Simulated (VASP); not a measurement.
# NiAu3 (Pm-3m) in VASP: notebook

The runs below take NiAu3 through single point, with PBEsol.

Program: VASP 6.6.1. These are calculated values, not measurements. Logs are shortened: lines on timing, memory, paths and dates and some standing lists are left out, and cuts for length are marked.

### 1 The crystal as given

It takes space group Pm-3m (No. 221, cubic). The conventional cell has a = 3.992 Å, b = 3.992 Å, c = 3.992 Å, α = 90.00°, β = 90.00°, γ = 90.00°. Around Ni (site symmetry m-3m) lie 12 Au at 2.82 Å. Around Au (site symmetry 4/mmm) lie 4 Ni at 2.82 Å and 8 Au at 2.82 Å.

The cell comes from a database or a generator and needn't be the stable form of this composition.

### 2 Single point, PBEsol, collinear spin, typed start

INCAR reads:

```
ALGO = Normal
EDIFF = 1E-7
ENCUT = 520
GGA = PS
ISIF = 2
ISMEAR = -1
ISPIN = 2
LASPH = True
LCHARG = True
LELF = True
LMAXMIX = 4
LORBIT = 11
LREAL = False
LVHAR = True
LWAVE = False
MAGMOM = 1.5 0 0 0
NBANDS = 34
NELM = 150
PREC = Accurate
SIGMA = 0.1
```

KPOINTS reads:

```
k-points
0
Gamma
  6 6 6
```

POSCAR reads:

```
NiAu3
1.0
    3.9920389865      0.0000000000      0.0000000000
    0.0000000000      3.9920389865      0.0000000000
    0.0000000000      0.0000000000      3.9920389865
Ni Au
1 3
Direct
    0.0000000000      0.0000000000      0.0000000000
    0.5000000000      0.0000000000      0.5000000000
    0.0000000000      0.5000000000      0.5000000000
    0.5000000000      0.5000000000      0.0000000000
```

Potentials or basis: VASP PAW PBE potentials, release 64 (Ni, Au).

Launch:

```
> cat potpaw_PBE.64/Ni/POTCAR potpaw_PBE.64/Au/POTCAR > POTCAR
> mpirun -np 1 vasp_std > vasp.out
```

OUTCAR:

```text
EDIFF = 1E-7
   ENCUT = 520
   GGA = PS
   ISIF = 2
   ISMEAR = -1
   ISPIN = 2
   LASPH = True
   LORBIT = 11
   LREAL = False
   NELM = 150
   PREC = Accurate

 ion  position               nearest neighbor table
   1  0.000  0.000  0.000-   2 2.82   3 2.82   4 2.82   2 2.82   3 2.82   3 2.82   4 2.82   3 2.82
                             2 2.82   4 2.82   2 2.82   4 2.82
   2  0.500  0.000  0.500-   1 2.82   3 2.82   4 2.82   1 2.82   4 2.82   3 2.82   4 2.82   4 2.82
                             1 2.82   3 2.82   1 2.82   3 2.82
   3  0.000  0.500  0.500-   1 2.82   2 2.82   4 2.82   1 2.82   4 2.82   1 2.82   2 2.82   1 2.82
                             2 2.82   4 2.82   4 2.82   2 2.82
   4  0.500  0.500  0.000-   1 2.82   2 2.82   3 2.82   2 2.82   3 2.82   1 2.82   2 2.82   2 2.82
                             1 2.82   3 2.82   3 2.82   1 2.82

  LATTYP: Found a simple cubic cell.
 ALAT       =     3.9920389865

  Lattice vectors:

 A1 = (   3.9920389865,   0.0000000000,   0.0000000000)
 A2 = (   0.0000000000,   3.9920389865,   0.0000000000)
 A3 = (   0.0000000000,   0.0000000000,   3.9920389865)

Analysis of symmetry for initial positions (statically):
=====================================================================
 Subroutine PRICEL returns:
 Original cell was already a primitive cell.

 Routine SETGRP: Setting up the symmetry group for a
 simple cubic supercell.

 Subroutine GETGRP returns: Found 48 space group operations
 (whereof 48 operations were pure point group operations)
 out of a pool of 48 trial point group operations.

The static configuration has the point symmetry O_h .

Analysis of symmetry for dynamics (positions and initial velocities):
=====================================================================
 Subroutine PRICEL returns:
 Original cell was already a primitive cell.

 Routine SETGRP: Setting up the symmetry group for a
 simple cubic supercell.

 Subroutine GETGRP returns: Found 48 space group operations
 (whereof 48 operations were pure point group operations)
 out of a pool of 48 trial point group operations.

The dynamic configuration has the point symmetry O_h .

Analysis of structural, dynamic, and magnetic symmetry:
=====================================================================
 Subroutine PRICEL returns:
 Original cell was already a primitive cell.

 Routine SETGRP: Setting up the symmetry group for a
 simple cubic supercell.

 Subroutine GETGRP returns: Found 48 space group operations
 (whereof 48 operations were pure point group operations)
 out of a pool of 48 trial point group operations.

The overall configuration has the point symmetry O_h .

 Subroutine INISYM returns: Found 48 space group operations
 (whereof 48 operations are pure point group operations),
 and found     1 'primitive' translations

----------------------------------------------------------------------------------------

                                     Primitive cell

  volume of cell :      63.6186

  direct lattice vectors                    reciprocal lattice vectors
     3.992038986  0.000000000  0.000000000     0.250498556  0.000000000  0.000000000
     0.000000000  3.992038986  0.000000000     0.000000000  0.250498556  0.000000000
     0.000000000  0.000000000  3.992038986     0.000000000  0.000000000  0.250498556

  length of vectors
     3.992038986  3.992038986  3.992038986     0.250498556  0.250498556  0.250498556

  position of ions in fractional coordinates (direct lattice)
     0.000000000  0.000000000  0.000000000
     0.500000000  0.000000000  0.500000000
     0.000000000  0.500000000  0.500000000
     0.500000000  0.500000000  0.000000000

  ion indices of the primitive-cell ions
   primitive index   ion index
                 1           1
                 2           2
                 3           3
                 4           4

----------------------------------------------------------------------------------------

 KPOINTS: k-points

Automatic generation of k-mesh.
 Grid dimensions read from file:
 generate k-points for:    6    6    6

 Generating k-lattice:

  Cartesian coordinates                     Fractional coordinates (reciprocal lattice)
     0.041749759  0.000000000  0.000000000     0.166666667  0.000000000  0.000000000
     0.000000000  0.041749759  0.000000000     0.000000000  0.166666667  0.000000000
     0.000000000  0.000000000  0.041749759     0.000000000  0.000000000  0.166666667

  Length of vectors
     0.041749759  0.041749759  0.041749759

  Shift w.r.t. Gamma in fractional coordinates (k-lattice)
     0.000000000  0.000000000  0.000000000

 Subroutine IBZKPT returns following result:
 ===========================================

 Found     20 irreducible k-points:

 Following reciprocal coordinates:
            Coordinates               Weight
  0.000000  0.000000  0.000000      1.000000
  0.166667  0.000000  0.000000      6.000000
  0.333333  0.000000  0.000000      6.000000
  0.500000  0.000000  0.000000      3.000000
  0.166667  0.166667  0.000000     12.000000
  0.333333  0.166667  0.000000     24.000000
[... 12 lines left out ...]
  0.500000  0.500000  0.333333      6.000000
  0.500000  0.500000  0.500000      1.000000
   k-points           NKPTS =     20   k-points in BZ     NKDIM =     20   number of bands    NBANDS=     34
   number of dos      NEDOS =    301   number of ions     NIONS =      4
   total plane-waves  NPLWV =  27000
   dimension x,y,z NGX =    30 NGY =   30 NGZ =   30
   dimension x,y,z NGXF=    60 NGYF=   60 NGZF=   60
   ions per type =               1   3
   NGX,Y,Z   is equivalent  to a cutoff of  12.49, 12.49, 12.49 a.u.
   NGXF,Y,Z  is equivalent  to a cutoff of  24.99, 24.99, 24.99 a.u.
 SYSTEM =  unknown system
   PREC   = accura    normal or accurate (medium, high low for compatibility)
   ISTART =      0    job   : 0-new  1-cont  2-samecut
   ICHARG =      2    charge: 1-file 2-atom 10-const
   ISPIN  =      2    spin polarized calculation?
   LNONCOLLINEAR =      F non collinear calculations
   LSORBIT =      F    spin-orbit coupling
   LASPH  =      T    aspherical Exc in radial PAW
   ENCUT  =  520.0 eV  38.22 Ry    6.18 a.u.   7.42  7.42  7.42*2*pi/ulx,y,z
   NELM   =    150;   NELMIN=  2; NELMDL= -5     # of ELM steps
   EDIFF  = 0.1E-06   stopping-criterion for ELM
   LREAL  =      F    real-space projection
   EDIFFG = 0.1E-05   stopping-criterion for IOM
   NSW    =      0    number of steps for IOM
   IBRION =     -1    ionic relax: 0-MD 1-quasi-New 2-CG
   NFREE  =      0    steps in history (QN), initial steepest desc. (CG)
   ISIF   =      2    stress and relaxation
   ISYM   =      2    0-nonsym 1-usesym 2-fastsym
   POTIM  = 0.5000    time-step for ionic-motion
   TEBEG  =    0.0;   TEEND  =   0.0 temperature during run
   PSTRESS=    0.0 pullay stress
   NELECT =      43.0000    total number of electrons
   NUPDOWN=      -1.0000    fix difference up-down
   EMIN   =  10.00;   EMAX   =-10.00  energy-range for DOS
   EFERMI =   0.00;   METHOD = LEGACY
   ISMEAR =    -1;   SIGMA  =   0.10  broadening in eV -4-tet -1-fermi 0-gaus
   EFERMI_NEDOS =   21; number of points for ismear=-14 and -15
   IALGO  =     38    algorithm
   IMIX   =      4    mixing-type and parameters
     AMIX     =   0.40;   BMIX     =  1.00
     AMIX_MAG =   1.60;   BMIX_MAG =  1.00
  volume/ion in A,a.u.               =      15.90       107.33
  Fermi-wavevector in a.u.,A,eV,Ry     =   1.436711  2.714991 28.084325  2.064140
  Thomas-Fermi vector in A             =   2.555869
   LORBIT       =     11    0 simple, 1 ext, 2 COOP (PROOUT), +10 PAW based schemes
   GGA     = PS    functional components
   LHFCALC =     F    Hartree Fock is set to
   AEXX    =    0.0000 exact exchange contribution
   IVDW    =     0    specifies the selected vdW correction
   LEPSILON=     F    determine dielectric tensor
   LRPA    =     F    only Hartree local field effects (RPA)
 spin polarized calculation
  energy-cutoff  :      520.00
  volume of cell :       63.62
 maximum number of plane-waves:      1743
 NGX is ok and might be reduce to    30
   NGX = 15   NGY = 15   NGZ = 15

 number of electron      42.9999980 magnetization      -0.0034223

 number of electron      42.9999980 magnetization       0.0020754

 Free energy of the ion-electron system (eV)
  ---------------------------------------------------
  ext. energy  EPLUGINS =         0.00000000
  ---------------------------------------------------
  free energy    TOTEN  =       -17.62984181 eV

  energy without entropy =      -17.53287401  energy(sigma->0) =      -17.58135791

 E-fermi :   8.7792     XC(G=0): -12.8282

 val. band max:        8.7149820427   @ k =   0.3333   0.1667   0.1667
 cond. band min:       8.9310809483   @ k =   0.5000   0.5000   0.1667
 fundamental gap:      0.2160989056
 Fermi energy:         8.7792323632

 spin component 1

 k-point     1 :       0.0000    0.0000    0.0000
  band No.  band energies     occupation
      1      -0.7778      1.00000
      2       1.6461      1.00000
      3       2.4369      1.00000
      4       2.4369      1.00000
      5       2.4369      1.00000
      6       2.5932      1.00000
[... 25 lines left out ...]
     32      20.1421      0.00000
     33      20.1421      0.00000

 k-point     2 :       0.1667    0.0000    0.0000
  band No.  band energies     occupation
      1      -0.4553      1.00000
      2       1.8378      1.00000
      3       2.5204      1.00000
      4       2.6077      1.00000
      5       2.6077      1.00000
      6       2.6399      1.00000
[... 25 lines left out ...]
     32      20.3288      0.00000
     33      20.3288      0.00000
[... 610 lines left out ...]
     32      24.1964      0.00000
     33      25.0324      0.00000

 k-point    20 :       0.5000    0.5000    0.5000
  band No.  band energies     occupation
      1       1.8933      1.00000
      2       1.8933      1.00000
      3       1.8933      1.00000
      4       1.9657      1.00000
      5       4.0812      1.00000
      6       4.0812      1.00000
[... 25 lines left out ...]
     32      24.1488      0.00000
     33      25.9092      0.00000
 Fermi energy:         8.7792323632

 spin component 2

 k-point     1 :       0.0000    0.0000    0.0000
  band No.  band energies     occupation
      1      -0.7778      1.00000
      2       1.6461      1.00000
      3       2.4369      1.00000
      4       2.4369      1.00000
      5       2.4369      1.00000
      6       2.5933      1.00000
[... 25 lines left out ...]
     32      20.1420      0.00000
     33      20.1420      0.00000

 k-point     2 :       0.1667    0.0000    0.0000
  band No.  band energies     occupation
      1      -0.4553      1.00000
      2       1.8378      1.00000
      3       2.5205      1.00000
      4       2.6077      1.00000
      5       2.6077      1.00000
      6       2.6399      1.00000
[... 25 lines left out ...]
     32      20.3288      0.00000
     33      20.3288      0.00000
[... 610 lines left out ...]
     32      24.1964      0.00000
     33      25.0324      0.00000

 k-point    20 :       0.5000    0.5000    0.5000
  band No.  band energies     occupation
      1       1.8933      1.00000
      2       1.8933      1.00000
      3       1.8933      1.00000
      4       1.9657      1.00000
      5       4.0812      1.00000
      6       4.0812      1.00000
[... 25 lines left out ...]
     32      24.1487      0.00000
     33      25.9094      0.00000
 [bands above 33 left out]

------------------------ aborting loop because EDIFF is reached ----------------------------------------

  FORCE on cell =-STRESS in cart. coord.  units (eV):
  Direction    XX          YY          ZZ          XY          YZ          ZX
  --------------------------------------------------------------------------------------
  -------------------------------------------------------------------------------------
  Total       -2.2833700     -2.2833700     -2.2833700      0.0000000      0.0000000      0.0000000
  in kB      -57.5045959    -57.5045959    -57.5045959      0.0000000      0.0000000      0.0000000
  external PRESSURE =     -57.5045959 kB  Pullay stress =       0.0000000 kB

 VOLUME and BASIS-vectors are now :
 -----------------------------------------------------------------------------
  energy-cutoff  :      520.00
  volume of cell :       63.62
      direct lattice vectors                 reciprocal lattice vectors
     3.992038986  0.000000000  0.000000000     0.250498556  0.000000000  0.000000000
     0.000000000  3.992038986  0.000000000     0.000000000  0.250498556  0.000000000
     0.000000000  0.000000000  3.992038986     0.000000000  0.000000000  0.250498556

 POSITION                                       TOTAL-FORCE (eV/Angst)
 -----------------------------------------------------------------------------------
      0.00000      0.00000      0.00000         0.000000      0.000000      0.000000
      1.99602      0.00000      1.99602         0.000000      0.000000      0.000000
      0.00000      1.99602      1.99602         0.000000      0.000000      0.000000
      1.99602      1.99602      0.00000         0.000000      0.000000      0.000000
 -----------------------------------------------------------------------------------
    total drift:                                0.000000      0.000000     -0.000000

  FREE ENERGIE OF THE ION-ELECTRON SYSTEM (eV)
  ---------------------------------------------------
  free  energy   TOTEN  =       -17.6298418142 eV

  energy  without entropy=      -17.5328740133  energy(sigma->0) =      -17.58135791

 total charge

# of ion       s       p       d       tot
------------------------------------------
    1        0.336   0.296   8.396   9.028
    2        0.568   0.395   8.707   9.670
    3        0.568   0.395   8.707   9.670
    4        0.568   0.395   8.707   9.670
--------------------------------------------------
tot          2.039   1.482  34.516  38.037

 magnetization (x)

# of ion       s       p       d       tot
------------------------------------------
    1        0.000  -0.000   0.002   0.002
    2       -0.000  -0.000   0.000  -0.000
    3       -0.000  -0.000   0.000  -0.000
    4       -0.000  -0.000   0.000  -0.000
--------------------------------------------------
tot         -0.000  -0.000   0.002   0.002
```

It took 47 s on 1 thread of Intel Xeon 6975P-C (Granite Rapids), shared host; peak memory 0.22 GiB.

What came out:

* Free energy: -17.6298 eV
* Pressure: -5.8 GPa
* Band gap on the k mesh: none (metal or under the smearing width)
* Net moment: 0.00 μB per cell
* Valence electrons inside the program's atomic spheres: Ni 9.03; Au 9.67

Caveat: the starting moments collapsed, and a magnetic state may lie lower; the PAW data sets were made with another functional, which shifts forces and pressure a little. Spin-orbit coupling is left out, which matters for the levels of Au.

[end of part 1 of 2]
